## WSe₂: from the valence top to the vacuum

Five of the six ionisation energies computed here lie below the work function measured for the same material, 5.08 ± 0.04 eV. With the Fermi level in the gap that order is impossible on one and the same surface: the ionisation energy is counted from the valence top, the work function from the Fermi level above it. Two of the five, at 5.06 eV, are within the error of the work function; the other three are not. Those two are odd in another way, since they come from quite different theories.

### The measurement

The value comes from "Enhancing Hydrogen Evolution Reaction via Synergistic Interaction between the [Mo3S13]2– Cluster Co-Catalyst and WSe2 Photocathode" (2022, doi:10.1021/acsami.2c14312). The sample is a sputtered p-type film, textured so that basal planes face outward.

| quantity, as the paper describes it | measured | unit | conditions | method | source |
| --- | --- | --- | --- | --- | --- |
| ionisation energy: valence band maximum relative to local vacuum level | 5.34 ± 0.03 | eV | – | photoelectron yield spectroscopy | this paper |

In photoelectron yield spectroscopy the photon energy is raised until electrons escape. The threshold is extrapolated, here from the cube root of the yield, and is resolved to 30–50 meV. Together with the work function it puts the Fermi level 0.26 eV above the valence top, as suits a p-type film. The work function rests on a gold reference; the threshold is a photon energy.

### Choice of levels

A slab gives the step from crystal to vacuum, and a bulk run gives the valence top. PBE+D3(BJ) supplies both at modest cost, but semilocal functionals usually put the valence top too high. r2SCAN should lower it somewhat and HSE06 more, at a cost generally expected to be much higher. Spin–orbit coupling matters because tungsten is heavy. These refinements were made in the bulk only and keep the PBE+D3(BJ) surface dipole; rev-vdW-DF2 has its own cell and slab.

| quantity | level | computed | measured | computed − measured | CPU time in min (processor) |
| --- | --- | --- | --- | --- | --- |
| Ionisation energy, (001) face (eV) | PBE+D3(BJ) | 4.75 | 5.34 ± 0.03 | −0.59 (−11.1 %) | 20 (mixed) |
|  | PBE+SOC edges on the PBE+D3(BJ) line-up | 4.70 |  | −0.64 (−12.0 %) | 41 (mixed) |
|  | r2SCAN edges on the PBE+D3(BJ) line-up | 4.91 |  | −0.43 (−8.0 %) | 35 (mixed) |
|  | HSE06 edges on the PBE+D3(BJ) line-up | 5.11 |  | −0.23 (−4.3 %) | 200 (mixed) |
|  | HSE06 plus PBE+D3(BJ) spin-orbit shift edges on the PBE+D3(BJ) line-up | 5.06 |  | −0.28 (−5.2 %) | 220 (mixed) |
|  | rev-vdW-DF2 | 5.06 |  | −0.28 (−5.3 %) | 130 (Xeon 8488C) |

Every level is too low, by 0.23 to 0.64 eV. The bulk meshes were 9×9×2, but 6×6×2 for HSE06; the correction for this, taken from the base functional, is 0.000 eV at the valence top. The work took between 20 and 220 CPU minutes per value, counting the relaxation of the slab but not that of the bulk cell.

### Reading the PBE+D3(BJ) value

All runs used VASP 6.6.1. The first is the relaxed slab of three Se–W–Se layers. `LVHAR` and `LVACPOTAV` serve the vacuum level, `ICORELEVEL = 1` the core levels.

The input:

```
=== INCAR ===
  PREC = Accurate
  ENCUT = 520
  EDIFF = 1E-6
  ISMEAR = 0
  SIGMA = 0.03
  LREAL = False
  LASPH = True
  NELM = 80
  ALGO = Normal
  ISIF = 2
  LWAVE = False
  LCHARG = False
  LDIPOL = True
  IDIPOL = 3
  DIPOL = 0.5 0.5 0.500
  GGA = PE
  IVDW = 12
  NBANDS = 49
  LVHAR = True
  LVACPOTAV = True
  ICORELEVEL = 1
  KPAR = 4
=== KPOINTS ===
regular mesh
0
Gamma
  9 9 1
=== POSCAR ===
WSe2
1.0
    3.2813518300      0.0000000000      0.0000000000
   -1.6406760800      2.8417341400      0.0000000000
    0.0000000000      0.0000000000     31.1637933300
  Se              W
     6     3
Direct
     0.6666669999999968    0.3333340000000007    0.2406101213149855
     0.6666669999999968    0.3333340000000007    0.3489008384710781
     0.3333330000000032    0.6666659999999993    0.4458953941353660
     0.3333330000000032    0.6666659999999993    0.5541046058646341
     0.6666669999999968    0.3333340000000007    0.6510991615289220
     0.6666669999999968    0.3333340000000007    0.7593898786850145
     0.3333330000000032    0.6666659999999993    0.2947780769905388
     0.6666669999999968    0.3333340000000007    0.5000000000000000
     0.3333330000000032    0.6666659999999993    0.7052219230094612
=== PAW datasets ===
Se W_sv (PBE set)
[the cell comes from an earlier relaxation]
```

Run as:

```
mpirun -np 4 vasp_std > vasp.out
```

Printed output ([...] marks what is left out):

```
--- OSZICAR ---
N       E                     dE             d eps       ncg     rms          rms(c)
[...]
DAV:  23    -0.646941446057E+02   -0.20220E-05   -0.12097E-07   896   0.460E-04    0.113E-04
DAV:  24    -0.646941447357E+02   -0.13002E-06   -0.79129E-09   784   0.182E-04
   1 F= -.68542093E+02 E0= -.68542093E+02  d E =-.360911E-14
--- OUTCAR ---
 Subroutine INISYM returns: Found 12 space group operations
 Found     12 irreducible k-points:
[...]
  in kB       0.78914     0.78914     0.24829    -0.00000     0.00000    -0.00000
  external pressure =        0.61 kB  Pullay stress =        0.00 kB
[...]
 VOLUME and BASIS-vectors are now :
  energy-cutoff  :      520.00
  volume of cell :      290.59
      direct lattice vectors                 reciprocal lattice vectors
     3.281351830  0.000000000  0.000000000     0.304752447  0.175948919  0.000000000
    -1.640676080  2.841734140  0.000000000     0.000000000  0.351897803  0.000000000
     0.000000000  0.000000000 31.163793330     0.000000000  0.000000000  0.032088520
[...]
 POSITION                                       TOTAL-FORCE (eV/Angst)
      1.64068      0.94725      7.49832        -0.000000     -0.000000     -0.000793
      1.64068      0.94725     10.87307         0.000000      0.000000      0.007604
     -0.00000      1.89449     13.89579        -0.000000      0.000000      0.000236
     -0.00000      1.89449     17.26800         0.000000     -0.000000     -0.000236
      1.64068      0.94725     20.29072        -0.000000      0.000000     -0.007604
      1.64068      0.94725     23.66547         0.000000      0.000000      0.000793
     -0.00000      1.89449      9.18640         0.000000      0.000000     -0.012704
      1.64068      0.94725     15.58190        -0.000000     -0.000000      0.000000
     -0.00000      1.89449     21.97739         0.000000      0.000000      0.012704
[...]
  FREE ENERGIE OF THE ION-ELECTRON SYSTEM (eV)
  free  energy   TOTEN  =       -68.5420930633 eV
  energy  without entropy=      -68.5420930633  energy(sigma->0) =      -68.54209306
[...]
 Fermi energy:         2.2511473764
 dipolmoment           0.000000      0.000000     -0.000000 electrons x Angstroem
 vacuum level on the upper side and lower side of the slab         6.924         6.924
[1s core levels in eV, from OUTCAR, in the order of POSCAR]
  -12495.566 -12495.571 -12495.581 -12495.581 -12495.571 -12495.566 -69461.352 -69461.351 -69461.352
```

It took 75 s of wall time (4.8 min of CPU time) on 4 MPI ranks of AMD EPYC 9R14 (Zen 4), shared host; peak memory 0.4 GiB.

The vacuum level is 6.924 eV on both sides. The 1s levels of the three tungsten atoms agree within 0.001 eV and those of selenium within 0.015 eV, so the potential is nearly flat from layer to layer and a thicker slab should change little.

The bulk run supplies the valence top and the same core levels.

Input:

```
=== INCAR ===
SYSTEM = WSe2
PREC     = Accurate       ! precision mode
ENCUT    = 520            ! plane-wave cutoff, eV
EDIFF    = 1E-6           ! SCF threshold, eV
ISMEAR   = 0              ! smearing method
SIGMA    = 0.03           ! smearing width, eV
LREAL    = .False.        ! projectors in reciprocal space
LASPH    = .True.         ! aspherical terms in the spheres
NELM     = 80             ! most SCF steps
ALGO     = Normal         ! electronic algorithm
ISIF     = 2              ! what is computed and relaxed
LWAVE    = .False.        ! write WAVECAR
LCHARG   = .False.        ! write CHGCAR
LMAXMIX  = 4              ! l up to which the mixer works
GGA      = PE             ! functional
IVDW     = 12             ! dispersion correction
NBANDS   = 35             ! bands
ICORELEVEL= 1
=== KPOINTS ===
Automatic mesh
0
Gamma
  9 9 2
  0 0 0
=== KPOINTS_OPT ===
explicit points
141
Reciprocal
 0.0000000000  0.0000000000  0.0000000000 1
 0.0357142857  0.0000000000  0.0000000000 1
 0.0714285714  0.0000000000  0.0000000000 1
 0.1071428571  0.0000000000  0.0000000000 1
 0.1428571429  0.0000000000  0.0000000000 1
 0.1785714286  0.0000000000  0.0000000000 1
[...]
=== POSCAR ===
WSe2
1.0
    3.2813517985      0.0000000000      0.0000000000
   -1.6406758993      2.8417340178      0.0000000000
    0.0000000000      0.0000000000     12.7917581824
  W               Se
     2     4
Direct
     0.3333333300000021    0.6666666699999979    0.2500000000000000
     0.6666666699999979    0.3333333300000021    0.7500000000000000
     0.3333333300000021    0.6666666699999979    0.6181950783807224
     0.6666666699999979    0.3333333300000021    0.1181950783807224
     0.3333333300000021    0.6666666699999979    0.8818049216192776
     0.6666666699999979    0.3333333300000021    0.3818049216192776
=== PAW datasets ===
W_sv Se (PBE set)
[the cell comes from an earlier relaxation]
```

Run as:

```
mpirun -np 1 vasp_std > vasp.out
```

Output ([...] marks what is left out):

```
--- OUTCAR ---
 The point group associated with its full space group is D_6h.
 Subroutine INISYM returns: Found 24 space group operations
 Found     24 irreducible k-points:
[...]
 Fermi energy:         6.6745007616
[...]
 val. band max:        6.5037387821   @ k =   0.0000   0.0000   0.0000
 cond. band min:       7.4949886832   @ k =   0.2222   0.1111   0.0000
 fundamental gap:      0.9912499011
[...]
[levels in eV at the symmetry points, from vasprun.xml: the highest filled | the lowest empty]
  Γ     5.0492   5.3099   5.5483   6.5037  |   9.1254   9.1254   9.1753
  A     5.0136   5.0136   6.3007   6.3007  |   9.1251   9.1251   9.1251
  H     3.7126   3.7126   6.1402   6.1402  |   7.8710   7.8710   8.8452
  K     3.9525   3.9525   6.0177   6.3123  |   7.8708   7.8708   8.2430
  L     5.1350   5.1350   5.2873   5.2873  |   8.6702   8.6702   9.0154
  M     5.0181   5.1289   5.2037   5.4454  |   8.6509   8.6974   8.7703
  valence top 6.5038, conduction bottom 7.3793 over the mesh and all further points
[1s core levels in eV, from OUTCAR, in the order of POSCAR]
  -69457.023 -69457.023 -12491.253 -12491.253 -12491.253 -12491.253
```

The run used 5.6 min of wall time (5.3 min of CPU time) on 1 MPI rank of Intel Xeon Platinum 8259CL at 2.50GHz (Skylake/Cascade Lake), shared host; peak memory 0.32 GiB.

The top is 6.504 eV, at Γ. The middle atoms' core levels lie roughly 4.3 eV lower in the slab than in the bulk, by the same amount for both elements. Moved down by the exact difference, the bulk top stands 4.75 eV below the vacuum. The slab's own highest level would not do, because three layers confine the states that spread across the layers.

The relaxation that preceded the first run shows whether the surface rearranges.

The input:

```
=== INCAR ===
  PREC = Accurate
  ENCUT = 520
  EDIFF = 1E-6
  ISMEAR = 0
  SIGMA = 0.03
  LREAL = False
  LASPH = True
  NELM = 80
  ALGO = Normal
  ISIF = 2
  LWAVE = False
  LCHARG = False
  LDIPOL = True
  IDIPOL = 3
  DIPOL = 0.5 0.5 0.500
  GGA = PE
  IVDW = 12
  IBRION = 2
  NSW = 80
  EDIFFG = -0.02
  KPAR = 4
=== KPOINTS ===
regular mesh
0
Gamma
  9 9 1
=== POSCAR ===
WSe2
1.0
    3.2813518300      0.0000000000      0.0000000000
   -1.6406760800      2.8417341400      0.0000000000
    0.0000000000      0.0000000000     31.1637933300
Se W
6 3
Direct
    0.6666670000      0.3333340000      0.2406639000
    0.6666670000      0.3333340000      0.3488675200
    0.3333330000      0.6666660000      0.4458981900
    0.3333330000      0.6666660000      0.5541018100
    0.6666670000      0.3333340000      0.6511324800
    0.6666670000      0.3333340000      0.7593361000
    0.3333330000      0.6666660000      0.2947657100
    0.6666670000      0.3333340000      0.5000000000
    0.3333330000      0.6666660000      0.7052342900
=== PAW datasets ===
Se W_sv (PBE set)
```

Run as:

```
mpirun -np 4 vasp_std > vasp.out
```

Output ([...] marks what is left out):

```
--- OSZICAR ---
   1 F= -.68542010E+02 E0= -.68542010E+02  d E =-.685420E+02
   2 F= -.68542093E+02 E0= -.68542093E+02  d E =-.835656E-04
--- OUTCAR ---
 Subroutine INISYM returns: Found 12 space group operations
 Found     12 irreducible k-points:
[...]
  in kB       0.80027     0.80027     0.26092    -0.00000     0.00000     0.00000
  external pressure =        0.62 kB  Pullay stress =        0.00 kB
[...]
 VOLUME and BASIS-vectors are now :
  energy-cutoff  :      520.00
  volume of cell :      290.59
      direct lattice vectors                 reciprocal lattice vectors
     3.281351830  0.000000000  0.000000000     0.304752447  0.175948919  0.000000000
    -1.640676080  2.841734140  0.000000000     0.000000000  0.351897803  0.000000000
     0.000000000  0.000000000 31.163793330     0.000000000  0.000000000  0.032088520
[...]
 POSITION                                       TOTAL-FORCE (eV/Angst)
      1.64068      0.94725      7.49832         0.000000     -0.000000     -0.000898
      1.64068      0.94725     10.87307        -0.000000      0.000000      0.007786
     -0.00000      1.89449     13.89579        -0.000000      0.000000      0.000227
     -0.00000      1.89449     17.26800        -0.000000      0.000000     -0.000227
      1.64068      0.94725     20.29072         0.000000      0.000000     -0.007786
      1.64068      0.94725     23.66547         0.000000     -0.000000      0.000898
     -0.00000      1.89449      9.18640        -0.000000     -0.000000     -0.012631
      1.64068      0.94725     15.58190        -0.000000      0.000000     -0.000000
     -0.00000      1.89449     21.97739        -0.000000     -0.000000      0.012631
[...]
  FREE ENERGIE OF THE ION-ELECTRON SYSTEM (eV)
  free  energy   TOTEN  =       -68.5420931634 eV
  energy  without entropy=      -68.5420931634  energy(sigma->0) =      -68.54209316
[...]
 reached required accuracy - stopping structural energy minimisation
[...]
```

It took 90 s of wall time (5.6 min of CPU time) on 4 MPI ranks of AMD EPYC 9R14 (Zen 4), shared host; peak memory 0.44 GiB.

It stopped after two ionic steps, having gained less than 0.1 meV. The outer Se–W spacing is 1.688 Å against 1.686 Å in the bulk, so relaxation of the clean face cannot explain the miss.

### Weighing the miss

Neither vibrations nor, in most rows, spin–orbit coupling is included, and both would make matters worse. Spin–orbit coupling raises the PBE valence top by 0.048 eV. Vibrations narrow the gap by roughly 0.1 eV at room temperature in common semiconductors (recalled), and the part that raises the valence top would lower the ionisation energy further.

The functional accounts for a good part of the PBE miss: on the same cell and surface dipole, r2SCAN lowers the valence top by 0.166 eV and HSE06 by 0.365 eV. With the spin–orbit shift added, HSE06 still falls 0.28 eV short. A GW calculation of the bulk valence top would show how much of that remainder is electronic.

The cell matters too. The usual c axis of WSe₂ is 13.0 Å (recalled); PBE+D3(BJ) gives 12.792 Å and rev-vdW-DF2 13.098 Å. In the bulk output the highest valence level falls from 6.504 eV at Γ to 6.301 eV at A, a sign that it feels the coupling between layers. Wider spacing should therefore lower the level at Γ. Correcting c should help the three rows without spin–orbit coupling built on the PBE+D3(BJ) cell and hurt rev-vdW-DF2, perhaps by up to 0.1 eV. That is a rough guess: the fall from Γ to A is only half of a folded band, whose other end at Γ lies at least 0.95 eV below the top, and the gap between layers would change by a few per cent. The two rows with spin–orbit coupling may gain less. The level at K lies only 0.19 eV below Γ, and in TB-mBJ runs on the same cell the coupling narrows the smallest direct gap by 0.24 eV, so the top may already be at or near K, which feels the spacing less. For the same reason the shift of 0.048 eV need not carry over to HSE06 or to a wider cell.

The same effect may supply part of the 0.31 eV between rev-vdW-DF2 and PBE+D3(BJ). The rest plausibly comes from the different exchange–correlation potential, which also shifts levels against the vacuum. Slabs with both functionals on the measured cell would separate the two. The agreement of rev-vdW-DF2 with spin–orbit-corrected HSE06 is no sign of equally good bands: its gap is 0.95 eV, close to the 0.88 eV of PBE+D3(BJ), whereas the paper adopts about 1.5 eV from earlier work and the usual indirect gap is about 1.2 eV (recalled).

On the experimental side, the paper's main text does not say in what atmosphere the threshold was measured, though it cites work on photoemission at ambient pressure for the method, and it names palladium selenide as a possible by-product of the film's growth. Adsorbates, oxidised patches or such residues could add a surface dipole of either sign. One that raised the ionisation energy would raise the work function equally, so the odd order noted at the start cannot tell a surface dipole from an error of the functional. The threshold may also lie above the true ionisation energy if the valence top is at K, since slow electrons cannot carry that much in-plane momentum through a smooth face. The PBE+D3(BJ) run puts the top at Γ, but without spin–orbit coupling, which lifts the highest level at K. Steps and grain edges would relax this rule, and its size here is open. A yield spectrum from a crystal cleaved in vacuum would test the surface.

### What 5.34 eV can decide

The measurement shows that all six calculations of the clean face fall short of this film by far more than ± 0.03 eV. It cannot choose between HSE06 at 5.11 eV and rev-vdW-DF2 at 5.06 eV, nor can it divide the remaining 0.2 to 0.3 eV between the theory and the surface of the film.

1 further measured value of the paper is not compared: no like quantity was computed, the conditions lie outside the computed range, the units could not be converted, or the value follows from others.
